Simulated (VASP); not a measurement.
# GaN (P6_3mc) in VASP: notebook

One crystal, GaN, is run at these levels: LDA; tasks: single point.

All numbers are computed with VASP 6.6.1; they aren't measurements. Logs are shortened: lines on timing, memory, paths and dates and some standing lists are left out, and cuts for length are marked.

## 1. Starting point

It takes space group P6_3mc (No. 186, hexagonal). Conventional cell: a = 3.232 Å, b = 3.232 Å, c = 5.251 Å, α = 90.00°, β = 90.00°, γ = 120.00°. Ga (site symmetry 3m) is surrounded by 4 N at 1.97 to 1.98 Å. Around N (site symmetry 3m) lie 4 Ga at 1.97 to 1.98 Å.

## 2. Single point, LDA

INCAR reads:

```
  PREC = Accurate
  ENCUT = 520
  EDIFF = 1E-6
  ISMEAR = 0
  SIGMA = 0.01
  LREAL = False
  LASPH = True
  NELM = 100
  ALGO = Normal
  ISIF = 2
  LWAVE = False
  LCHARG = False
  NBANDS = 26
  LUSENCCL = False
```

KPOINTS reads:

```
Automatic mesh
0
Gamma
  3 3 2
```

POSCAR reads:

```
GaN
1.0
    3.2321404147      0.0000000000      0.0000000000
   -1.6160702073      2.7991157036      0.0000000000
    0.0000000000      0.0000000000      5.2507035793
Ga N
2 2
Direct
    0.3333333300      0.6666666700      0.0000000000
    0.6666666700      0.3333333300      0.5000000000
    0.3333333300      0.6666666700      0.3750000000
    0.6666666700      0.3333333300      0.8750000000
```

Potentials or basis: VASP PAW LDA potentials, release 64 (Ga_d, N).

Run with:

```bash
> cat potpaw_LDA.64/Ga_d/POTCAR potpaw_LDA.64/N/POTCAR > POTCAR
> mpirun -np 1 vasp_std > vasp.out
```

OUTCAR:

```text
PREC = Accurate
   ENCUT = 520
   EDIFF = 1E-6
   ISMEAR = 0
   LREAL = False
   LASPH = True
   NELM = 100
   ISIF = 2

 ion  position               nearest neighbor table
   1  0.333  0.667  0.000-   3 1.97   4 1.98   4 1.98   4 1.98
   2  0.667  0.333  0.500-   4 1.97   3 1.98   3 1.98   3 1.98
   3  0.333  0.667  0.375-   1 1.97   2 1.98   2 1.98   2 1.98
   4  0.667  0.333  0.875-   2 1.97   1 1.98   1 1.98   1 1.98

  LATTYP: Found a hexagonal cell.
 ALAT       =     3.2321404147
 C/A-ratio  =     1.6245283019

  Lattice vectors:

 A1 = (   3.2321404147,   0.0000000000,   0.0000000000)
 A2 = (  -1.6160702073,   2.7991157036,   0.0000000000)
 A3 = (   0.0000000000,   0.0000000000,   5.2507035793)

Analysis of symmetry for initial positions (statically):
=====================================================================
 Subroutine PRICEL returns:
 Original cell was already a primitive cell.

 Routine SETGRP: Setting up the symmetry group for a
 hexagonal supercell.

 Subroutine GETGRP returns: Found 12 space group operations
 (whereof  6 operations were pure point group operations)
 out of a pool of 24 trial point group operations.

The static configuration has the point symmetry C_3v.
 The point group associated with its full space group is C_6v.

Analysis of symmetry for dynamics (positions and initial velocities):
=====================================================================
 Subroutine PRICEL returns:
 Original cell was already a primitive cell.

 Routine SETGRP: Setting up the symmetry group for a
 hexagonal supercell.

 Subroutine GETGRP returns: Found 12 space group operations
 (whereof  6 operations were pure point group operations)
 out of a pool of 24 trial point group operations.

The dynamic configuration has the point symmetry C_3v.
 The point group associated with its full space group is C_6v.

 Subroutine INISYM returns: Found 12 space group operations
 (whereof  6 operations are pure point group operations),
 and found     1 'primitive' translations

----------------------------------------------------------------------------------------

                                     Primitive cell

  volume of cell :      47.5038
[... 69 lines left out ...]
   LNONCOLLINEAR =      F non collinear calculations
   LSORBIT =      F    spin-orbit coupling
   LASPH  =      T    aspherical Exc in radial PAW
   ENCUT  =  520.0 eV  38.22 Ry    6.18 a.u.   6.01  6.01  9.76*2*pi/ulx,y,z
   NELM   =    100;   NELMIN=  2; NELMDL= -5     # of ELM steps
   EDIFF  = 0.1E-05   stopping-criterion for ELM
   LREAL  =      F    real-space projection
   EDIFFG = 0.1E-04   stopping-criterion for IOM
   NSW    =      0    number of steps for IOM
   IBRION =     -1    ionic relax: 0-MD 1-quasi-New 2-CG
   NFREE  =      0    steps in history (QN), initial steepest desc. (CG)
   ISIF   =      2    stress and relaxation
   ISYM   =      2    0-nonsym 1-usesym 2-fastsym
   POTIM  = 0.5000    time-step for ionic-motion
   TEBEG  =    0.0;   TEEND  =   0.0 temperature during run
   PSTRESS=    0.0 pullay stress
   NELECT =      36.0000    total number of electrons
   NUPDOWN=      -1.0000    fix difference up-down
   EMIN   =  10.00;   EMAX   =-10.00  energy-range for DOS
   EFERMI =   0.00;   METHOD = LEGACY
   ISMEAR =     0;   SIGMA  =   0.01  broadening in eV -4-tet -1-fermi 0-gaus
   EFERMI_NEDOS =   21; number of points for ismear=-14 and -15
   IALGO  =     38    algorithm
   IMIX   =      4    mixing-type and parameters
     AMIX     =   0.40;   BMIX     =  1.00
     AMIX_MAG =   1.60;   BMIX_MAG =  1.00
  volume/ion in A,a.u.               =      11.88        80.14
  Fermi-wavevector in a.u.,A,eV,Ry     =   1.492563  2.820536 30.310320  2.227746
  Thomas-Fermi vector in A             =   2.605075
   LORBIT       =      0    0 simple, 1 ext, 2 COOP (PROOUT), +10 PAW based schemes
   GGA     = CA    functional components
   LHFCALC =     F    Hartree Fock is set to
   AEXX    =    0.0000 exact exchange contribution
   IVDW    =     0    specifies the selected vdW correction
   LEPSILON=     F    determine dielectric tensor
   LRPA    =     F    only Hartree local field effects (RPA)
 non-spin polarized calculation
 Gauss-broadening in eV      SIGMA  =   0.01
  energy-cutoff  :      520.00
  volume of cell :       47.50
 maximum number of plane-waves:      1302
   NGX = 13   NGY = 13   NGZ = 19

 number of electron      35.9999958 magnetization

 Free energy of the ion-electron system (eV)
  ---------------------------------------------------
  ext. energy  EPLUGINS =         0.00000000
  ---------------------------------------------------
  free energy    TOTEN  =       -27.48789191 eV

  energy without entropy =      -27.48789191  energy(sigma->0) =      -27.48789191

 E-fermi :   4.8174     XC(G=0): -11.9029

 val. band max:        4.7452551721   @ k =   0.0000   0.0000   0.0000
 cond. band min:       6.3567585671   @ k =   0.0000   0.0000   0.0000
 fundamental gap:      1.6115033950
 Fermi energy:         4.8173760566

 k-point     1 :       0.0000    0.0000    0.0000
  band No.  band energies     occupation
      1     -10.8125      2.00000
      2     -10.1062      2.00000
      3      -8.8846      2.00000
      4      -8.8608      2.00000
      5      -8.8608      2.00000
      6      -8.8065      2.00000
[... 163 lines left out ...]
     25      18.1723      0.00000
     26      18.2618      0.00000

------------------------ aborting loop because EDIFF is reached ----------------------------------------

  FORCE on cell =-STRESS in cart. coord.  units (eV):
  Direction    XX          YY          ZZ          XY          YZ          ZX
  --------------------------------------------------------------------------------------
  -------------------------------------------------------------------------------------
  Total       -3.3926045     -3.3926045     -3.4769531     -0.0000000      0.0000000     -0.0000000
  in kB     -114.4235059   -114.4235055   -117.2683566     -0.0000000      0.0000000     -0.0000000
  external PRESSURE =    -115.3717893 kB  Pullay stress =       0.0000000 kB

 VOLUME and BASIS-vectors are now :
 -----------------------------------------------------------------------------
  energy-cutoff  :      520.00
  volume of cell :       47.50
      direct lattice vectors                 reciprocal lattice vectors
     3.232140415  0.000000000  0.000000000     0.309392499  0.178627843 -0.000000000
    -1.616070207  2.799115704  0.000000000     0.000000000  0.357255686  0.000000000
     0.000000000  0.000000000  5.250703579     0.000000000 -0.000000000  0.190450667

 POSITION                                       TOTAL-FORCE (eV/Angst)
 -----------------------------------------------------------------------------------
     -0.00000      1.86608      0.00000        -0.000000     -0.000000     -0.093838
      1.61607      0.93304      2.62535         0.000000      0.000000     -0.093838
     -0.00000      1.86608      1.96901        -0.000000     -0.000000      0.093838
      1.61607      0.93304      4.59437         0.000000      0.000000      0.093838
 -----------------------------------------------------------------------------------
    total drift:                               -0.000011      0.000007      0.000254

  FREE ENERGIE OF THE ION-ELECTRON SYSTEM (eV)
  ---------------------------------------------------
  free  energy   TOTEN  =       -27.4878919064 eV

  energy  without entropy=      -27.4878919064  energy(sigma->0) =      -27.48789191
```

Wall time 24 s (1 × NVIDIA H100 80GB with 1 thread of Intel Xeon Platinum 8481C at 2.70GHz (Sapphire Rapids), shared host); peak memory 1.1 GiB.

What came out:

| Property | Result |
| --- | --- |
| Free energy | -27.4879 eV |
| Pressure | -11.5 GPa |
| Largest force | 0.094 eV/Å |
| Band gap on the k mesh | 1.61 eV, direct |

Forces in eV/Å, atoms in the order of the input:
```
Ga   0.000  0.000 -0.094
Ga   0.000  0.000 -0.094
N    0.000  0.000  0.094
N    0.000  0.000  0.094
```

Stress tensor (GPa, compression positive):
```
-11.44   0.00   0.00
  0.00 -11.44   0.00
  0.00   0.00 -11.73
```

Caveat: the k mesh is coarse (spacing up to 0.75 Å⁻¹), so the values aren't converged. LDA gaps usually lie below the measured ones, often by a third to a half.

## 3. Single point, LDA

This run uses another cell than the first one, of 11.31 Å³/atom, 0.952 times its volume.

INCAR reads:

```
SYSTEM = GaN
PREC     = Accurate       ! precision mode
ENCUT    = 520            ! plane-wave cutoff, eV
EDIFF    = 1E-7           ! SCF threshold, eV
ISMEAR   = 0              ! smearing method
SIGMA    = 0.01           ! smearing width, eV
LREAL    = .FALSE.        ! projectors in reciprocal space
LASPH    = .TRUE.         ! aspherical terms in the spheres
NELM     = 100            ! most SCF steps
ALGO     = Normal         ! electronic algorithm
ISIF     = 2              ! what is computed and relaxed
LWAVE    = .FALSE.        ! write WAVECAR
LCHARG   = .FALSE.        ! write CHGCAR
NBANDS   = 26             ! bands
LUSENCCL = .FALSE.
```

KPOINTS reads:

```
regular mesh
0
G
  4 4 2
  0 0 0
```

POSCAR reads:

```
GaN
1.0
    3.1800000000      0.0000000000      0.0000000000
   -1.5900000000      2.7539607800      0.0000000000
    0.0000000000      0.0000000000      5.1660000000
Ga N
2 2
Direct
    0.3333333300      0.6666666700      0.0000000000
    0.6666666700      0.3333333300      0.5000000000
    0.3333333300      0.6666666700      0.3750000000
    0.6666666700      0.3333333300      0.8750000000
```

Potentials or basis: VASP PAW LDA potentials, release 64 (Ga_d, N).

Run with:

```bash
> cat potpaw_LDA.64/Ga_d/POTCAR potpaw_LDA.64/N/POTCAR > POTCAR
> mpirun -np 1 vasp_std > vasp.out
```

OUTCAR:

```text
SYSTEM = GaN
   PREC = Accurate
   ENCUT = 520
   EDIFF = 1E-7
   ISMEAR = 0
   LREAL = .FALSE.
   LASPH = .TRUE.
   NELM = 100
   ISIF = 2

 ion  position               nearest neighbor table
   1  0.333  0.667  0.000-   3 1.94   4 1.95   4 1.95   4 1.95
   2  0.667  0.333  0.500-   4 1.94   3 1.95   3 1.95   3 1.95
   3  0.333  0.667  0.375-   1 1.94   2 1.95   2 1.95   2 1.95
   4  0.667  0.333  0.875-   2 1.94   1 1.95   1 1.95   1 1.95

  LATTYP: Found a hexagonal cell.
 ALAT       =     3.1800000000
 C/A-ratio  =     1.6245283019

  Lattice vectors:

 A1 = (   3.1800000000,   0.0000000000,   0.0000000000)
 A2 = (  -1.5900000000,   2.7539607800,   0.0000000000)
 A3 = (   0.0000000000,   0.0000000000,   5.1660000000)

Analysis of symmetry for initial positions (statically):
=====================================================================
 Subroutine PRICEL returns:
 Original cell was already a primitive cell.

 Routine SETGRP: Setting up the symmetry group for a
 hexagonal supercell.

 Subroutine GETGRP returns: Found 12 space group operations
 (whereof  6 operations were pure point group operations)
[... 154 lines left out ...]

 E-fermi :   5.2588     XC(G=0): -12.1705

 val. band max:        5.2084771843   @ k =   0.0000   0.0000   0.0000
 cond. band min:       7.1843598533   @ k =   0.0000   0.0000   0.0000
 fundamental gap:      1.9758826690
 Fermi energy:         5.2588148907

 k-point     1 :       0.0000    0.0000    0.0000
  band No.  band energies     occupation
      1     -10.7410      2.00000
      2      -9.8399      2.00000
      3      -8.3874      2.00000
      4      -8.3641      2.00000
      5      -8.3641      2.00000
      6      -8.3003      2.00000
[... 221 lines left out ...]
     25      17.5513      0.00000
     26      17.5513      0.00000

------------------------ aborting loop because EDIFF is reached ----------------------------------------

  FORCE on cell =-STRESS in cart. coord.  units (eV):
  Direction    XX          YY          ZZ          XY          YZ          ZX
  --------------------------------------------------------------------------------------
  -------------------------------------------------------------------------------------
  Total       -1.1589160     -1.1589160     -0.6696399      0.0000000      0.0000000     -0.0000000
  in kB      -41.0415042    -41.0415041    -23.7144259      0.0000000      0.0000000     -0.0000000
  external PRESSURE =     -35.2658114 kB  Pullay stress =       0.0000000 kB

 VOLUME and BASIS-vectors are now :
 -----------------------------------------------------------------------------
  energy-cutoff  :      520.00
  volume of cell :       45.24
      direct lattice vectors                 reciprocal lattice vectors
     3.180000000  0.000000000  0.000000000     0.314465409  0.181556689 -0.000000000
    -1.590000000  2.753960780  0.000000000     0.000000000  0.363113377  0.000000000
     0.000000000  0.000000000  5.166000000     0.000000000 -0.000000000  0.193573364

 POSITION                                       TOTAL-FORCE (eV/Angst)
 -----------------------------------------------------------------------------------
     -0.00000      1.83597      0.00000         0.000000     -0.000000     -0.123450
      1.59000      0.91799      2.58300         0.000000     -0.000000     -0.123450
     -0.00000      1.83597      1.93725        -0.000000      0.000000      0.123450
      1.59000      0.91799      4.52025         0.000000     -0.000000      0.123450
 -----------------------------------------------------------------------------------
    total drift:                               -0.000011      0.000005      0.000467

  FREE ENERGIE OF THE ION-ELECTRON SYSTEM (eV)
  ---------------------------------------------------
  free  energy   TOTEN  =       -27.8335653245 eV

  energy  without entropy=      -27.8335653245  energy(sigma->0) =      -27.83356532
```

Wall time 38 s (1 × NVIDIA H100 80GB with 1 thread of Intel Xeon Platinum 8481C at 2.70GHz (Sapphire Rapids), shared host); peak memory 1.1 GiB.

What came out:

* Free energy: -27.8336 eV
* Pressure: -3.5 GPa
* Largest force: 0.123 eV/Å
* Band gap on the k mesh: 1.98 eV, direct

Forces in eV/Å, atoms in the order of the input:
```
Ga   0.000  0.000 -0.123
Ga   0.000  0.000 -0.123
N    0.000  0.000  0.123
N    0.000  0.000  0.123
```

Stress tensor (GPa, compression positive):
```
-4.10  0.00  0.00
 0.00 -4.10  0.00
 0.00  0.00 -2.37
```

Caveat: the k mesh is coarse (spacing up to 0.61 Å⁻¹), so the values aren't converged.
